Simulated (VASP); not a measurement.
# Ni, optical spectrum of independent particles: which settings are enough?

Ni, P6_3/mmc (no. 194), 2 atoms in the cell. PBE, spin-orbit coupling, independent-particle dielectric function; PAW potentials Ni (PBE set). VASP 6.6.1.

Wanted: intraband plasma frequency within 5 %; spectrum broadened by 0.3 eV (imaginary part of ε) within 12 %.

POSCAR:
```
Ni
1.0
    2.4480228978      0.0000000000      0.0000000000
   -1.2240114489      2.1200500186      0.0000000000
    0.0000000000      0.0000000000      4.0728075700
Ni
2
Direct
    0.6666666667      0.3333333333      0.7500000000
    0.3333333333      0.6666666667      0.2500000000
```

## k mesh

| k mesh | Intraband plasma frequency (eV) | Spectrum broadened by 0.3 eV (imaginary part of ε), largest deviation against the largest value | Time (s) |
|---|---|---|---|
| 10 × 10 × 6 | 5.065 | 3.8 % | 32 |
| 14 × 14 × 8 | 6.153 | 32 % | 42 |
| 19 × 19 × 10 | 5.761 | 19 % | 68 |
| 25 × 25 × 13 (reference) | 6.099 | 0 % | 101 |

## Question

The rows run from the loosest to the tightest. For each series: choose the loosest value from which every tighter one stays within half of the tolerance.

## Answer

- k mesh: 25 × 25 × 13, the tightest run, since the next looser one is off by more than half of the tolerance (convergence isn't shown beyond it)

The chosen settings are those of the reference run.

## The input

INCAR.step1:
```
PREC = Accurate
ENCUT = 320
ISMEAR = 0
SIGMA = 0.1
EDIFF = 1E-7
LASPH = T
KPAR = 4
LWAVE = F
LCHARG = T
LSORBIT = T
GGA_COMPAT = F
MAGMOM = 0 0 1 0 0 1
LMAXMIX = 4
NELM = 150
AMIX = 0.2
BMIX = 1E-4
AMIX_MAG = 0.8
BMIX_MAG = 1E-4
```

INCAR.step2, as INCAR.step1 but for:
```
- SIGMA = 0.1
- EDIFF = 1E-7
- LCHARG = T
+ SIGMA = 0.3
+ EDIFF = 1E-6
+ LCHARG = F
+ ICHARG = 11
+ LOPTICS = T
+ NBANDS = 44
+ NEDOS = 3000
+ OMEGAMAX = 30
+ CSHIFT = 0.2
```

KPOINTS.step1:
```
k-points
0
Gamma
  12 12 7
```

KPOINTS.step2:
```
Automatic mesh
0
Gamma
  25 25 13
  0 0 0
```

Commands (each step's output is kept before the next begins):
```
cat potpaw_PBE.64/Ni/POTCAR > POTCAR
cp INCAR.step1 INCAR
cp KPOINTS.step1 KPOINTS
mpirun -np 4 vasp_ncl > vasp.out
cp INCAR.step2 INCAR
cp KPOINTS.step2 KPOINTS
mpirun -np 4 vasp_ncl > vasp.out
```

Limits: The anomalous Hall sum needs a far denser mesh than this one, so only its order of size counts; spectra are compared up to 10 eV.

The chosen input took VASP 6.6.1 101 s on 4 cores (AMD EPYC 9R45 (Zen 5)), a shared host.
